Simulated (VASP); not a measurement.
# TiPd (P4/mmm) in VASP: a series of runs, part 2 of 2

VASP 6.6.1. Earlier steps stand in the parts before.

**4. Single point, PBEsol (strain +0.050 along x and y, +0.025 along z)**

INCAR

```
SYSTEM = TiPd
PREC     = Accurate       ! precision mode
ENCUT    = 520            ! plane-wave cutoff, eV
EDIFF    = 1E-7           ! SCF threshold, eV
ISMEAR   = 0              ! smearing method
SIGMA    = 0.15           ! smearing width, eV
LREAL    = .FALSE.        ! projectors in reciprocal space
LASPH    = .TRUE.         ! aspherical terms in the spheres
NELM     = 100            ! most SCF steps
ALGO     = Fast           ! electronic algorithm
ISIF     = 2              ! what is computed and relaxed
LWAVE    = .FALSE.        ! write WAVECAR
LCHARG   = .FALSE.        ! write CHGCAR
GGA      = PS             ! functional
NBANDS   = 18             ! bands
```

KPOINTS

```
regular mesh
0
G
  16 16 16
  0 0 0
```

POSCAR

```
TiPd
1.0
    3.3390000000      0.0000000000      0.0000000000
    0.0000000000      3.3390000000      0.0000000000
    0.0000000000      0.0000000000      3.2595000000
Ti Pd
1 1
Direct
    0.5000000000      0.5000000000      0.5000000000
    0.0000000000      0.0000000000      0.0000000000
```

Potentials or basis: VASP PAW PBE potentials, release 64 (Ti_sv, Pd).

Run with:

```bash
$ cat potpaw_PBE.64/Ti_sv/POTCAR potpaw_PBE.64/Pd/POTCAR > POTCAR
$ mpirun -np 1 vasp_std > vasp.out
```

OUTCAR:

```text
SYSTEM = TiPd
   PREC = Accurate
   ENCUT = 520
   EDIFF = 1E-7
   ISMEAR = 0
   LREAL = .FALSE.
   LASPH = .TRUE.
   NELM = 100
   ISIF = 2
   GGA = PS

 ion  position               nearest neighbor table
   1  0.500  0.500  0.500-   2 2.87   2 2.87   2 2.87   2 2.87   2 2.87   2 2.87   2 2.87   2 2.87

   2  0.000  0.000  0.000-   1 2.87   1 2.87   1 2.87   1 2.87   1 2.87   1 2.87   1 2.87   1 2.87

  LATTYP: Found a simple tetragonal cell.
 ALAT       =     3.3390000000
 C/A-ratio  =     0.9761904762

  Lattice vectors:

 A1 = (   3.3390000000,   0.0000000000,   0.0000000000)
 A2 = (   0.0000000000,   3.3390000000,   0.0000000000)
 A3 = (   0.0000000000,   0.0000000000,   3.2595000000)

Analysis of symmetry for initial positions (statically):
=====================================================================
 Subroutine PRICEL returns:
 Original cell was already a primitive cell.

 Routine SETGRP: Setting up the symmetry group for a
 simple tetragonal supercell.

 Subroutine GETGRP returns: Found 16 space group operations
 (whereof 16 operations were pure point group operations)
 out of a pool of 16 trial point group operations.

The static configuration has the point symmetry D_4h.

Analysis of symmetry for dynamics (positions and initial velocities):
=====================================================================
 Subroutine PRICEL returns:
 Original cell was already a primitive cell.

 Routine SETGRP: Setting up the symmetry group for a
 simple tetragonal supercell.

 Subroutine GETGRP returns: Found 16 space group operations
 (whereof 16 operations were pure point group operations)
 out of a pool of 16 trial point group operations.

The dynamic configuration has the point symmetry D_4h.

 Subroutine INISYM returns: Found 16 space group operations
 (whereof 16 operations are pure point group operations),
 and found     1 'primitive' translations

----------------------------------------------------------------------------------------

                                     Primitive cell

  volume of cell :      36.3399

  direct lattice vectors                    reciprocal lattice vectors
     3.339000000  0.000000000  0.000000000     0.299490866  0.000000000  0.000000000
     0.000000000  3.339000000  0.000000000     0.000000000  0.299490866  0.000000000
     0.000000000  0.000000000  3.259500000     0.000000000  0.000000000  0.306795521

  length of vectors
     3.339000000  3.339000000  3.259500000     0.299490866  0.299490866  0.306795521

  position of ions in fractional coordinates (direct lattice)
     0.500000000  0.500000000  0.500000000
     0.000000000  0.000000000  0.000000000

  ion indices of the primitive-cell ions
   primitive index   ion index
                 1           1
                 2           2

----------------------------------------------------------------------------------------

 KPOINTS: regular mesh

Automatic generation of k-mesh.
 Grid dimensions read from file:
 generate k-points for:   16   16   16

 Generating k-lattice:

  Cartesian coordinates                     Fractional coordinates (reciprocal lattice)
     0.018718179  0.000000000  0.000000000     0.062500000  0.000000000  0.000000000
     0.000000000  0.018718179  0.000000000     0.000000000  0.062500000  0.000000000
     0.000000000  0.000000000  0.019174720     0.000000000  0.000000000  0.062500000

  Length of vectors
     0.018718179  0.018718179  0.019174720

  Shift w.r.t. Gamma in fractional coordinates (k-lattice)
     0.000000000  0.000000000  0.000000000

 Subroutine IBZKPT returns following result:
 ===========================================

 Found    405 irreducible k-points:

 Following reciprocal coordinates:
            Coordinates               Weight
  0.000000  0.000000  0.000000      1.000000
  0.062500  0.000000  0.000000      4.000000
  0.125000  0.000000  0.000000      4.000000
  0.187500  0.000000  0.000000      4.000000
  0.250000  0.000000  0.000000      4.000000
  0.312500  0.000000  0.000000      4.000000
[... 16 lines left out ...]
  0.437500  0.125000  0.000000      8.000000
  0.500000  0.125000  0.000000      4.000000
 [... further k-points ...]
   k-points           NKPTS =    405   k-points in BZ     NKDIM =    405   number of bands    NBANDS=     18
   number of dos      NEDOS =    301   number of ions     NIONS =      2
   total plane-waves  NPLWV =  18816
   dimension x,y,z NGX =    28 NGY =   28 NGZ =   24
   dimension x,y,z NGXF=    56 NGYF=   56 NGZF=   48
   ions per type =               1   1
   NGX,Y,Z   is equivalent  to a cutoff of  13.94, 13.94, 12.24 a.u.
   NGXF,Y,Z  is equivalent  to a cutoff of  27.88, 27.88, 24.48 a.u.
 SYSTEM =  TiPd
   PREC   = accura    normal or accurate (medium, high low for compatibility)
   ISTART =      0    job   : 0-new  1-cont  2-samecut
   ICHARG =      2    charge: 1-file 2-atom 10-const
   ISPIN  =      1    spin polarized calculation?
   LNONCOLLINEAR =      F non collinear calculations
   LSORBIT =      F    spin-orbit coupling
   LASPH  =      T    aspherical Exc in radial PAW
   ENCUT  =  520.0 eV  38.22 Ry    6.18 a.u.   6.21  6.21  6.06*2*pi/ulx,y,z
   NELM   =    100;   NELMIN=  2; NELMDL= -5     # of ELM steps
   EDIFF  = 0.1E-06   stopping-criterion for ELM
   LREAL  =      F    real-space projection
   EDIFFG = 0.1E-05   stopping-criterion for IOM
   NSW    =      0    number of steps for IOM
   IBRION =     -1    ionic relax: 0-MD 1-quasi-New 2-CG
   NFREE  =      0    steps in history (QN), initial steepest desc. (CG)
   ISIF   =      2    stress and relaxation
   ISYM   =      2    0-nonsym 1-usesym 2-fastsym
   POTIM  = 0.5000    time-step for ionic-motion
   TEBEG  =    0.0;   TEEND  =   0.0 temperature during run
   PSTRESS=    0.0 pullay stress
   NELECT =      22.0000    total number of electrons
   NUPDOWN=      -1.0000    fix difference up-down
   EMIN   =  10.00;   EMAX   =-10.00  energy-range for DOS
   EFERMI =   0.00;   METHOD = LEGACY
   ISMEAR =     0;   SIGMA  =   0.15  broadening in eV -4-tet -1-fermi 0-gaus
   EFERMI_NEDOS =   21; number of points for ismear=-14 and -15
   IALGO  =     68    algorithm
   IMIX   =      4    mixing-type and parameters
     AMIX     =   0.40;   BMIX     =  1.00
     AMIX_MAG =   1.60;   BMIX_MAG =  1.00
  volume/ion in A,a.u.               =      18.17       122.62
  Fermi-wavevector in a.u.,A,eV,Ry     =   1.384909  2.617098 26.095592  1.917972
  Thomas-Fermi vector in A             =   2.509369
   LORBIT       =      0    0 simple, 1 ext, 2 COOP (PROOUT), +10 PAW based schemes
   GGA     = PS    functional components
   LHFCALC =     F    Hartree Fock is set to
   AEXX    =    0.0000 exact exchange contribution
   IVDW    =     0    specifies the selected vdW correction
   LEPSILON=     F    determine dielectric tensor
   LRPA    =     F    only Hartree local field effects (RPA)
 non-spin polarized calculation
 RMM-DIIS sequential band-by-band and
 Gauss-broadening in eV      SIGMA  =   0.15
  energy-cutoff  :      520.00
  volume of cell :       36.34
 maximum number of plane-waves:      1004
 NGX is ok and might be reduce to    28
   NGX = 13   NGY = 13   NGZ = 13

 number of electron      22.0000004 magnetization

 Free energy of the ion-electron system (eV)
  ---------------------------------------------------
  ext. energy  EPLUGINS =         0.00000000
  ---------------------------------------------------
  free energy    TOTEN  =       -14.87651069 eV

  energy without entropy =      -14.83565125  energy(sigma->0) =      -14.85608097

 E-fermi :   7.8929     XC(G=0): -11.7857

 val. band max:        7.8896410123   @ k =   0.0625   0.0000   0.2500
 cond. band min:       7.8993127572   @ k =   0.3750   0.0625   0.1875
 fundamental gap:      0.0096717449
 Fermi energy:         7.8929454022

 k-point     1 :       0.0000    0.0000    0.0000
  band No.  band energies     occupation
      1     -49.6227      2.00000
      2     -25.8876      2.00000
      3     -25.8876      2.00000
      4     -25.8516      2.00000
      5       1.2167      2.00000
      6       3.5730      2.00000
[... 10 lines left out ...]
     17      14.9623      0.00000
     18      15.6370      0.00000

 k-point     2 :       0.0625    0.0000    0.0000
  band No.  band energies     occupation
      1     -49.6224      2.00000
      2     -25.8911      2.00000
      3     -25.8874      2.00000
      4     -25.8513      2.00000
      5       1.2791      2.00000
      6       3.6012      2.00000
[... 10 lines left out ...]
     17      15.1183      0.00000
     18      15.7842      0.00000
[... 442 lines left out ...]
 k-point    24 :       0.5000    0.1250    0.0000
  band No.  band energies     occupation
      1     -49.6143      2.00000
      2     -25.9776      2.00000
      3     -25.8944      2.00000
      4     -25.8448      2.00000
      5       3.6689      2.00000
      6       4.2555      2.00000
[... 10 lines left out ...]
     17      18.5059      0.00000
     18      19.2189      0.00000

 [... further k-points ...]
[... 5 lines left out ...]
  --------------------------------------------------------------------------------------
  -------------------------------------------------------------------------------------
  Total       -4.3769627     -4.3769627     -4.4842826      0.0000000      0.0000000      0.0000000
  in kB     -192.9743584   -192.9743584   -197.7059458      0.0000000      0.0000000      0.0000000
  external PRESSURE =    -194.5515542 kB  Pullay stress =       0.0000000 kB

 VOLUME and BASIS-vectors are now :
 -----------------------------------------------------------------------------
  energy-cutoff  :      520.00
  volume of cell :       36.34
      direct lattice vectors                 reciprocal lattice vectors
     3.339000000  0.000000000  0.000000000     0.299490866  0.000000000  0.000000000
     0.000000000  3.339000000  0.000000000     0.000000000  0.299490866  0.000000000
     0.000000000  0.000000000  3.259500000     0.000000000  0.000000000  0.306795521

 POSITION                                       TOTAL-FORCE (eV/Angst)
 -----------------------------------------------------------------------------------
      1.66950      1.66950      1.62975         0.000000      0.000000      0.000000
      0.00000      0.00000      0.00000         0.000000      0.000000      0.000000
 -----------------------------------------------------------------------------------
    total drift:                                0.000000      0.000000      0.000000

  FREE ENERGIE OF THE ION-ELECTRON SYSTEM (eV)
  ---------------------------------------------------
  free  energy   TOTEN  =       -14.8765106942 eV

  energy  without entropy=      -14.8356512518  energy(sigma->0) =      -14.85608097
```

Run time: 7.6 min. Hardware: 1 thread of Intel Xeon Platinum 8375C at 2.90GHz (Ice Lake), shared host; peak memory 0.38 GiB.

Results:

```yaml
Free_energy: -14.8765 eV
Pressure: -19.5 GPa
Band_gap_on_the_k_mesh: zero (band 11 reaches 8.40 eV, above the bottom of band 12 at 6.56 eV)
```

Levels at points of the mesh, in eV from the Fermi level:
```
           k point  band 8  band 9  band 10  band 11  band 12  band 13  band 14  band 15
(0.00, 0.00, 0.00)   -2.68   -2.58    -2.58     0.31     0.43     1.75     1.77     1.77
(0.50, 0.00, 0.00)   -2.90   -2.81    -2.28    -0.70    -0.66     0.30     0.45     1.32
(0.50, 0.50, 0.00)   -3.28   -1.77    -0.79     0.37     0.37     0.61     1.78     1.78
(0.00, 0.00, 0.50)   -2.92   -2.92    -2.33    -0.60    -0.44     0.29     0.29     1.25
(0.50, 0.00, 0.50)   -3.40   -1.71    -0.63     0.51     0.53     0.77     1.75     1.78
(0.50, 0.50, 0.50)   -1.73   -1.65    -1.40    -1.40    -1.34     1.89     1.99     5.91
```

Caveat: the cell differs from its parent crystal (strain +0.050 along x and y, +0.025 along z); the PAW data sets were made with another functional, which shifts forces and pressure a little.

**5. The runs side by side**

```csv
cell,further INCAR settings,gap on the mesh (eV),pressure (GPa)
"a = 3.339, b = 3.339, c = 3.180 Å, 2 atoms",ALGO = Fast; EDIFF = 1e-06; NBANDS = 18,none,-17.6
"a = 3.260, b = 3.260, c = 3.339 Å, 2 atoms",ALGO = Fast; EDIFF = 1e-06; NBANDS = 18,none,-17.6
"a = 3.339, b = 3.339, c = 3.260 Å, 2 atoms",ALGO = Fast; EDIFF = 1e-07; NBANDS = 18,none,-19.5
```

Alike in all rows: task single point; level PBEsol; potentials or basis VASP PAW PBE potentials, release 64 (Ti_sv, Pd); no spin polarisation; k mesh 16 × 16 × 16; cutoff (eV) 520; smearing gaussian 0.15 eV.

Caveats: the PAW data sets were made with another functional, which shifts forces and pressure a little.

Total energies depend on the potentials used, so only differences within one code and one set of settings carry meaning.
